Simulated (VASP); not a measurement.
# K2H4Pt (I4/mmm) in VASP: single point with PBEsol

Aim: the single point of K2H4Pt with PBEsol.

Everything below comes from runs of VASP 6.6.1. Logs are shortened: lines on timing, memory, paths and dates and some standing lists are left out, and cuts for length are marked.

## Step 1: The crystal as given

The structure is tetragonal, space group I4/mmm (No. 139). Conventional cell: a = 5.749 Å, b = 5.749 Å, c = 7.722 Å, α = 90.00°, β = 90.00°, γ = 90.00°. K (site symmetry -4m2) has 8 H at 2.83 Å as nearest neighbours. H (site symmetry m2m) has 1 Pt at 1.65 Å as nearest neighbours. Pt (site symmetry 4/mmm) has 4 H at 1.65 Å as nearest neighbours.

The cell comes from a database or a generator and needn't be the stable form of this composition.

## Step 2: Single point, PBEsol

Input file INCAR:

```
SYSTEM = K2H4Pt
PREC = Accurate
ENCUT = 520
EDIFF = 1E-6
ISMEAR = 0
SIGMA = 0.01
LREAL = .False.
LASPH = .True.
NELM = 60
ALGO = Normal
ISIF = 2
LWAVE = .False.
LCHARG = .True.
GGA = PS
LELF = .True.
LVHAR = .True.
NBANDS = 25
LUSENCCL = .False.
```

Input file KPOINTS:

```
regular mesh
0
Gamma
  2 2 2
  0 0 0
```

Input file POSCAR:

```
K2H4Pt
1.0
   -2.8745601800      2.8745601800      3.8611888300
    2.8745601800     -2.8745601800      3.8611888300
    2.8745601800      2.8745601800     -3.8611888300
K H Pt
2 4 1
Direct
    0.2500000000      0.7500000000      0.5000000000
    0.7500000000      0.2500000000      0.5000000000
    0.2027880500      0.7972119500      0.0000000000
    0.2027880500      0.2027880500      0.4055761000
    0.7972119500      0.2027880500      0.0000000000
    0.7972119500      0.7972119500      0.5944239000
    0.0000000000      0.0000000000      0.0000000000
```

Potentials or basis: VASP PAW PBE potentials, release 64 (K_sv, H, Pt).

The run is started by

```bash
$ cat potpaw_PBE.64/K_sv/POTCAR potpaw_PBE.64/H/POTCAR potpaw_PBE.64/Pt/POTCAR > POTCAR
$ mpirun -np 1 vasp_std > vasp.out
```

OUTCAR:

```text
SYSTEM = K2H4Pt
   PREC = Accurate
   ENCUT = 520
   EDIFF = 1E-6
   ISMEAR = 0
   LREAL = .False.
   LASPH = .True.
   NELM = 60
   ISIF = 2
   GGA = PS

 ion  position               nearest neighbor table
   1  0.250  0.750  0.500-   7 3.46   7 3.46   7 3.46   7 3.46
   2  0.750  0.250  0.500-   7 3.46   7 3.46   7 3.46   7 3.46
   3  0.203  0.797  0.000-   7 1.65
   4  0.203  0.203  0.406-   7 1.65
   5  0.797  0.203  0.000-   7 1.65
   6  0.797  0.797  0.594-   7 1.65
   7  0.000  0.000  0.000-   4 1.65   6 1.65   5 1.65   3 1.65   1 3.46   2 3.46   1 3.46   2 3.46
                             2 3.46   1 3.46   2 3.46   1 3.46

  LATTYP: Found a body centered tetragonal cell.
 ALAT       =     5.7491203600
 C/A-ratio  =     1.3432276899

  Lattice vectors:

 A1 = (  -2.8745601800,   2.8745601800,   3.8611888300)
 A2 = (   2.8745601800,  -2.8745601800,   3.8611888300)
 A3 = (   2.8745601800,   2.8745601800,  -3.8611888300)

Analysis of symmetry for initial positions (statically):
=====================================================================
 Subroutine PRICEL returns:
 Original cell was already a primitive cell.

 Routine SETGRP: Setting up the symmetry group for a
 body centered tetragonal supercell.

 Subroutine GETGRP returns: Found 16 space group operations
 (whereof 16 operations were pure point group operations)
 out of a pool of 16 trial point group operations.

The static configuration has the point symmetry D_4h.

Analysis of symmetry for dynamics (positions and initial velocities):
=====================================================================
 Subroutine PRICEL returns:
 Original cell was already a primitive cell.

 Routine SETGRP: Setting up the symmetry group for a
 body centered tetragonal supercell.

 Subroutine GETGRP returns: Found 16 space group operations
 (whereof 16 operations were pure point group operations)
 out of a pool of 16 trial point group operations.

The dynamic configuration has the point symmetry D_4h.

 Subroutine INISYM returns: Found 16 space group operations
 (whereof 16 operations are pure point group operations),
 and found     1 'primitive' translations

----------------------------------------------------------------------------------------

                                     Primitive cell

  volume of cell :     127.6215

  direct lattice vectors                    reciprocal lattice vectors
    -2.874560180  2.874560180  3.861188830     0.000000000  0.173939653  0.129493796
     2.874560180 -2.874560180  3.861188830     0.173939653  0.000000000  0.129493796
     2.874560180  2.874560180 -3.861188830     0.173939653  0.173939653  0.000000000

  length of vectors
     5.606689900  5.606689900  5.606689900     0.216849363  0.216849363  0.245987816

  position of ions in fractional coordinates (direct lattice)
     0.250000000  0.750000000  0.500000000
     0.750000000  0.250000000  0.500000000
     0.202788050  0.797211950  0.000000000
     0.202788050  0.202788050  0.405576100
     0.797211950  0.202788050  0.000000000
     0.797211950  0.797211950  0.594423900
     0.000000000  0.000000000  0.000000000

  ion indices of the primitive-cell ions
   primitive index   ion index
                 1           1
                 2           2
                 3           3
                 4           4
                 5           5
                 6           6
                 7           7

----------------------------------------------------------------------------------------

 KPOINTS: regular mesh

Automatic generation of k-mesh.
 Grid dimensions read from file:
 generate k-points for:    2    2    2

 Generating k-lattice:

  Cartesian coordinates                     Fractional coordinates (reciprocal lattice)
     0.000000000  0.086969826  0.064746898     0.500000000  0.000000000 -0.000000000
     0.086969826  0.000000000  0.064746898     0.000000000  0.500000000 -0.000000000
     0.086969826  0.086969826  0.000000000     0.000000000  0.000000000  0.500000000

  Length of vectors
     0.108424681  0.108424681  0.122993908

  Shift w.r.t. Gamma in fractional coordinates (k-lattice)
     0.000000000  0.000000000  0.000000000

 Subroutine IBZKPT returns following result:
 ===========================================

 Found      4 irreducible k-points:

 Following reciprocal coordinates:
            Coordinates               Weight
  0.000000  0.000000  0.000000      1.000000
  0.500000  0.000000  0.000000      4.000000
  0.500000  0.500000  0.000000      2.000000
  0.500000  0.500000  0.500000      1.000000
   k-points           NKPTS =      4   k-points in BZ     NKDIM =      4   number of bands    NBANDS=     25
   number of dos      NEDOS =    301   number of ions     NIONS =      7
   total plane-waves  NPLWV =  74088
   dimension x,y,z NGX =    42 NGY =   42 NGZ =   42
   dimension x,y,z NGXF=    84 NGYF=   84 NGZF=   84
   ions per type =               2   4   1
   NGX,Y,Z   is equivalent  to a cutoff of  12.45, 12.45, 12.45 a.u.
   NGXF,Y,Z  is equivalent  to a cutoff of  24.91, 24.91, 24.91 a.u.
 SYSTEM =  K2H4Pt
   PREC   = accura    normal or accurate (medium, high low for compatibility)
   ISTART =      0    job   : 0-new  1-cont  2-samecut
   ICHARG =      2    charge: 1-file 2-atom 10-const
   ISPIN  =      1    spin polarized calculation?
   LNONCOLLINEAR =      F non collinear calculations
   LSORBIT =      F    spin-orbit coupling
   LASPH  =      T    aspherical Exc in radial PAW
   ENCUT  =  520.0 eV  38.22 Ry    6.18 a.u.  10.42 10.42 10.42*2*pi/ulx,y,z
   NELM   =     60;   NELMIN=  2; NELMDL= -5     # of ELM steps
   EDIFF  = 0.1E-05   stopping-criterion for ELM
   LREAL  =      F    real-space projection
   EDIFFG = 0.1E-04   stopping-criterion for IOM
   NSW    =      0    number of steps for IOM
   IBRION =     -1    ionic relax: 0-MD 1-quasi-New 2-CG
   NFREE  =      0    steps in history (QN), initial steepest desc. (CG)
   ISIF   =      2    stress and relaxation
   ISYM   =      2    0-nonsym 1-usesym 2-fastsym
   POTIM  = 0.5000    time-step for ionic-motion
   TEBEG  =    0.0;   TEEND  =   0.0 temperature during run
   PSTRESS=    0.0 pullay stress
   NELECT =      32.0000    total number of electrons
   NUPDOWN=      -1.0000    fix difference up-down
   EMIN   =  10.00;   EMAX   =-10.00  energy-range for DOS
   EFERMI =   0.00;   METHOD = LEGACY
   ISMEAR =     0;   SIGMA  =   0.01  broadening in eV -4-tet -1-fermi 0-gaus
   EFERMI_NEDOS =   21; number of points for ismear=-14 and -15
   IALGO  =     38    algorithm
   IMIX   =      4    mixing-type and parameters
     AMIX     =   0.40;   BMIX     =  1.00
     AMIX_MAG =   1.60;   BMIX_MAG =  1.00
  volume/ion in A,a.u.               =      18.23       123.03
  Fermi-wavevector in a.u.,A,eV,Ry     =   1.032326  1.950813 14.499688  1.065697
  Thomas-Fermi vector in A             =   2.166518
   LORBIT       =      0    0 simple, 1 ext, 2 COOP (PROOUT), +10 PAW based schemes
   GGA     = PS    functional components
   LHFCALC =     F    Hartree Fock is set to
   AEXX    =    0.0000 exact exchange contribution
   IVDW    =     0    specifies the selected vdW correction
   LEPSILON=     F    determine dielectric tensor
   LRPA    =     F    only Hartree local field effects (RPA)
 non-spin polarized calculation
 Gauss-broadening in eV      SIGMA  =   0.01
  energy-cutoff  :      520.00
  volume of cell :      127.62
 maximum number of plane-waves:      3463
 NGX is ok and might be reduce to    42
   NGX = 21   NGY = 21   NGZ = 21

 number of electron      32.0000002 magnetization

 Free energy of the ion-electron system (eV)
  ---------------------------------------------------
  ext. energy  EPLUGINS =         0.00000000
  ---------------------------------------------------
  free energy    TOTEN  =       -25.17855398 eV

  energy without entropy =      -25.17855398  energy(sigma->0) =      -25.17855398

 E-fermi :  -1.1513     XC(G=0):  -7.7396

 val. band max:       -1.1987433572   @ k =   0.5000   0.5000   0.0000
 cond. band min:       1.3948992660   @ k =   0.5000   0.5000   0.5000
 fundamental gap:      2.5936426232
 Fermi energy:        -1.1513334672

 k-point     1 :       0.0000    0.0000    0.0000
  band No.  band energies     occupation
      1     -29.4841      2.00000
      2     -29.4467      2.00000
      3     -13.1424      2.00000
      4     -13.1147      2.00000
      5     -13.1147      2.00000
      6     -13.0031      2.00000
      7     -13.0031      2.00000
      8     -12.9304      2.00000
      9      -6.2062      2.00000
     10      -5.2791      2.00000
     11      -1.9746      2.00000
     12      -1.9746      2.00000
     13      -1.9528      2.00000
     14      -1.5256      2.00000
     15      -1.5256      2.00000
     16      -1.5129      2.00000
     17       3.4647      0.00000
     18       3.9872      0.00000
     19       4.2277      0.00000
     20       5.5472      0.00000
     21       7.4975      0.00000
     22       7.5678      0.00000
     23       7.5678      0.00000
     24       7.7524      0.00000
     25       7.7524      0.00000

 k-point     2 :       0.5000    0.0000    0.0000
  band No.  band energies     occupation
      1     -29.4650      2.00000
      2     -29.4649      2.00000
      3     -13.0922      2.00000
      4     -13.0693      2.00000
      5     -13.0665      2.00000
      6     -13.0649      2.00000
      7     -13.0474      2.00000
      8     -13.0450      2.00000
      9      -5.7922      2.00000
     10      -5.2715      2.00000
     11      -2.4525      2.00000
     12      -1.9903      2.00000
     13      -1.7248      2.00000
     14      -1.5877      2.00000
     15      -1.5187      2.00000
     16      -1.2478      2.00000
     17       2.8231      0.00000
     18       3.8690      0.00000
     19       5.0718      0.00000
     20       5.3843      0.00000
     21       5.6825      0.00000
     22       6.5871      0.00000
     23       6.6332      0.00000
     24       7.2583      0.00000
     25       7.3434      0.00000

 k-point     3 :       0.5000    0.5000    0.0000
  band No.  band energies     occupation
      1     -29.4736      2.00000
      2     -29.4560      2.00000
      3     -13.2066      2.00000
      4     -13.1763      2.00000
      5     -13.1311      2.00000
      6     -12.9904      2.00000
      7     -12.9612      2.00000
      8     -12.9172      2.00000
      9      -5.6796      2.00000
     10      -5.3179      2.00000
     11      -2.5773      2.00000
     12      -1.9505      2.00000
     13      -1.7630      2.00000
     14      -1.6633      2.00000
     15      -1.5011      2.00000
     16      -1.1987      2.00000
     17       2.4237      0.00000
     18       3.4775      0.00000
     19       5.2055      0.00000
     20       5.6216      0.00000
     21       6.5981      0.00000
     22       6.9460      0.00000
     23       7.1715      0.00000
     24       7.5763      0.00000
     25       8.0310      0.00000

 k-point     4 :       0.5000    0.5000    0.5000
  band No.  band energies     occupation
      1     -29.4653      2.00000
      2     -29.4640      2.00000
      3     -13.2416      2.00000
      4     -13.1634      2.00000
      5     -13.1634      2.00000
      6     -12.9777      2.00000
      7     -12.9777      2.00000
      8     -12.9002      2.00000
      9      -5.6639      2.00000
     10      -5.1916      2.00000
     11      -2.0941      2.00000
     12      -1.8298      2.00000
     13      -1.8298      2.00000
     14      -1.4970      2.00000
     15      -1.4970      2.00000
     16      -1.2176      2.00000
     17       1.3949      0.00000
     18       2.9485      0.00000
     19       4.8083      0.00000
     20       5.6008      0.00000
     21       5.7055      0.00000
     22       6.1964      0.00000
     23       6.1964      0.00000
     24       8.0510      0.00000
     25       8.0510      0.00000

------------------------ aborting loop because EDIFF is reached ----------------------------------------

  FORCE on cell =-STRESS in cart. coord.  units (eV):
  Direction    XX          YY          ZZ          XY          YZ          ZX
  --------------------------------------------------------------------------------------
  -------------------------------------------------------------------------------------
  Total        0.0037459      0.0037459     -0.4555648      0.0000000     -0.0000000     -0.0000000
  in kB        0.0470264      0.0470264     -5.7192213      0.0000000     -0.0000000     -0.0000000
  external PRESSURE =      -1.8750562 kB  Pullay stress =       0.0000000 kB

 VOLUME and BASIS-vectors are now :
 -----------------------------------------------------------------------------
  energy-cutoff  :      520.00
  volume of cell :      127.62
      direct lattice vectors                 reciprocal lattice vectors
    -2.874560180  2.874560180  3.861188830     0.000000000  0.173939653  0.129493796
     2.874560180 -2.874560180  3.861188830     0.173939653  0.000000000  0.129493796
     2.874560180  2.874560180 -3.861188830     0.173939653  0.173939653  0.000000000

 POSITION                                       TOTAL-FORCE (eV/Angst)
 -----------------------------------------------------------------------------------
      2.87456     -0.00000      1.93059        -0.000000     -0.000000      0.000000
     -0.00000      2.87456      1.93059        -0.000000     -0.000000      0.000000
      1.70871     -1.70871      3.86119        -0.034076      0.034076      0.000000
      1.16585      1.16585      0.00000         0.034076      0.034076      0.000000
     -1.70871      1.70871      3.86119         0.034076     -0.034076      0.000000
      1.70871      1.70871      3.86119        -0.034076     -0.034076     -0.000000
      0.00000      0.00000      0.00000        -0.000000      0.000000      0.000000
 -----------------------------------------------------------------------------------
    total drift:                               -0.000000     -0.000000      0.000000

  FREE ENERGIE OF THE ION-ELECTRON SYSTEM (eV)
  ---------------------------------------------------
  free  energy   TOTEN  =       -25.1785539816 eV

  energy  without entropy=      -25.1785539816  energy(sigma->0) =      -25.17855398
```

It took 24 s on 1 × NVIDIA H100 80GB with 1 thread of AMD EPYC 7R13 (Zen 3), shared host; peak memory 1.3 GiB.

Results:

| Item | Value |
| --- | --- |
| Free energy | -25.1786 eV |
| Pressure | -0.2 GPa |
| Largest force | 0.048 eV/Å |
| Band gap on the k mesh | 2.59 eV, indirect (least direct gap 2.61 eV) |

Forces on the atoms (eV/Å):
```
K    0.000  0.000  0.000
K    0.000  0.000  0.000
H   -0.034  0.034  0.000
H    0.034  0.034  0.000
H    0.034 -0.034  0.000
H   -0.034 -0.034  0.000
Pt   0.000  0.000  0.000
```

Stress tensor (GPa, compression positive):
```
 0.00  0.00  0.00
 0.00  0.00  0.00
 0.00  0.00 -0.57
```

Caveat: the k mesh is coarse (spacing up to 0.77 Å⁻¹), so the values aren't converged; the PAW data sets were made with another functional, which shifts forces and pressure a little; spin-orbit coupling is left out, which moves the levels of the heavy elements. PBEsol gaps usually lie below the measured ones, often by a third to a half.
